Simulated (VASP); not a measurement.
# YScO2 (R-3m) in VASP: a series of runs, part 2 of 2

VASP 6.6.1. Earlier steps stand in the parts before.

**3. Single point, r2SCAN**

The input, POSCAR:

```
YScO2
1.0
    1.7932738993      1.0353471685      6.1318140334
   -1.7932738993      1.0353471685      6.1318140334
    0.0000000000     -2.0706943370      6.1318140334
Y Sc O
1 1 2
Direct
    0.5000000000      0.5000000000      0.5000000000
    0.0000000000      0.0000000000      0.0000000000
    0.1099790000      0.1099790000      0.1099790000
    0.8900210000      0.8900210000      0.8900210000
```

The input, INCAR.step1:

```
PREC = Accurate ; ENCUT = 520
ISMEAR = 0 ; SIGMA = 0.01
LREAL = F ; LASPH = T
NELM = 60 ; NBANDS = 25
GGA = PE ; ALGO = Normal
EDIFF = 1E-4 ; LWAVE = T
LCHARG = F
```

The input, INCAR.step2:

```
PREC = Accurate ; ENCUT = 520
EDIFF = 1E-7 ; ISMEAR = 0
SIGMA = 0.01 ; LREAL = F
LASPH = T ; NELM = 60
ALGO = Normal ; ISIF = 2
LWAVE = F ; LCHARG = T
METAGGA = R2SCAN ; LMIXTAU = T
LELF = T ; LVHAR = T
NBANDS = 25 ; ISTART = 1
```

The input, KPOINTS:

```
regular mesh
0
Gamma
  9 9 9
```

Potentials or basis: VASP PAW PBE potentials, release 64 (Y_sv, Sc_sv, O).

On the command line:

```sh
cat potpaw_PBE.64/Y_sv/POTCAR potpaw_PBE.64/Sc_sv/POTCAR potpaw_PBE.64/O/POTCAR > POTCAR
cp INCAR.step1 INCAR
mpirun -np 1 vasp_std > vasp.out
cp INCAR.step2 INCAR
mpirun -np 1 vasp_std > vasp.out
```

OUTCAR:

```text
PREC = Accurate
   ENCUT = 520
   EDIFF = 1E-7
   ISMEAR = 0
   LREAL = F
   LASPH = T
   NELM = 60
   ISIF = 2
   METAGGA = R2SCAN
   ISTART = 1

 ion  position               nearest neighbor table
   1  0.500  0.500  0.500-   3 2.32   3 2.32   4 2.32   4 2.32   3 2.32   4 2.32   2 3.70   2 3.70
                             2 3.70   2 3.70   2 3.70   2 3.70
   2  0.000  0.000  0.000-   3 2.02   4 2.02   1 3.70   1 3.70   1 3.70   1 3.70   1 3.70   1 3.70

   3  0.110  0.110  0.110-   2 2.02   1 2.32   1 2.32   1 2.32
[... 875 lines left out ...]
  --------------------------------------------------------------------------------------
  -------------------------------------------------------------------------------------
  Total       -1.0925079     -1.0925079     -0.6609240     -0.0000000      0.0000000      0.0000000
  in kB      -25.6249073    -25.6249073    -15.5020546     -0.0000000      0.0000000      0.0000000
  external PRESSURE =     -22.2506231 kB  Pullay stress =       0.0000000 kB

 VOLUME and BASIS-vectors are now :
 -----------------------------------------------------------------------------
  energy-cutoff  :      520.00
  volume of cell :       68.31
      direct lattice vectors                 reciprocal lattice vectors
     1.793273899  1.035347168  6.131814033     0.278819649  0.160976600  0.054361292
    -1.793273899  1.035347168  6.131814033    -0.278819649  0.160976600  0.054361292
     0.000000000 -2.070694337  6.131814033     0.000000000 -0.321953199  0.054361292

 POSITION                                       TOTAL-FORCE (eV/Angst)
 -----------------------------------------------------------------------------------
      0.00000      0.00000      9.19772         0.000000     -0.000000      0.000000
      0.00000      0.00000      0.00000         0.000000     -0.000000      0.000000
      0.00000      0.00000      2.02311         0.000000      0.000000      0.181608
      0.00000      0.00000     16.37233         0.000000      0.000000     -0.181608
 -----------------------------------------------------------------------------------
    total drift:                               -0.000000     -0.000000     -0.000000

  FREE ENERGIE OF THE ION-ELECTRON SYSTEM (eV)
  ---------------------------------------------------
  free  energy   TOTEN  =       -56.3397281014 eV

  energy  without entropy=      -56.3397280974  energy(sigma->0) =      -56.33972810
```

OUTCAR.step1:

```text
PREC = Accurate
   ENCUT = 520
   ISMEAR = 0
   LREAL = F
[... 903 lines left out ...]
      0.00000      0.00000      9.19772        -0.000000     -0.000000     -0.000000
      0.00000      0.00000      0.00000         0.000000      0.000000     -0.000000
      0.00000      0.00000      2.02311        -0.000000      0.000000      0.092597
      0.00000      0.00000     16.37233        -0.000000      0.000000     -0.092597
 -----------------------------------------------------------------------------------
    total drift:                               -0.000000     -0.000000     -0.000000

  FREE ENERGIE OF THE ION-ELECTRON SYSTEM (eV)
  ---------------------------------------------------
  free  energy   TOTEN  =       -34.3808358809 eV

  energy  without entropy=      -34.3808262419  energy(sigma->0) =      -34.38083106
```

OSZICAR.step1:

```text
N       E                     dE             d eps       ncg     rms          rms(c)
DAV:   1     0.349856633586E+03    0.34986E+03   -0.16035E+04  4258   0.139E+03
DAV:   2     0.434560398978E+01   -0.34551E+03   -0.32662E+03  4556   0.424E+02
DAV:   3    -0.397640821629E+02   -0.44110E+02   -0.43129E+02  7444   0.134E+02
DAV:   4    -0.415940877373E+02   -0.18300E+01   -0.18236E+01  6316   0.256E+01
DAV:   5    -0.416582053443E+02   -0.64118E-01   -0.64054E-01  6396   0.376E+00    0.327E+01
DAV:   6    -0.344366029033E+02    0.72216E+01   -0.37014E+01  6731   0.451E+01    0.290E+01
DAV:   7    -0.344358510565E+02    0.75185E-03   -0.33913E+00  6086   0.119E+01    0.205E+01
DAV:   8    -0.344490481069E+02   -0.13197E-01   -0.11599E+00  6370   0.798E+00    0.586E+00
DAV:   9    -0.343809528588E+02    0.68095E-01   -0.29195E-01  6754   0.373E+00    0.552E-01
DAV:  10    -0.343812350916E+02   -0.28223E-03   -0.19786E-02  6354   0.108E+00    0.633E-01
DAV:  11    -0.343808169808E+02    0.41811E-03   -0.35094E-03  6836   0.459E-01    0.726E-02
DAV:  12    -0.343808358809E+02   -0.18900E-04   -0.19580E-04  4294   0.897E-02
   1 F= -.34380836E+02 E0= -.34380831E+02  d E =-.963898E-05
```

It took 28 min on 1 thread of Intel Xeon Platinum 8488C (Sapphire Rapids), shared host; peak memory 0.5 GiB.

Results:

```yaml
Free_energy: -56.3397 eV
Pressure: -2.2 GPa
Largest_force: 0.182 eV/Å
Band_gap_on_the_k_mesh: 0.07 eV (least direct gap 0.28 eV)
```

Forces on the atoms (eV/Å):
```
Y    0.000  0.000  0.000
Sc   0.000  0.000  0.000
O    0.000  0.000  0.182
O    0.000  0.000 -0.182
```

Caveat: the PAW data sets were made with another functional, which shifts forces and pressure a little.
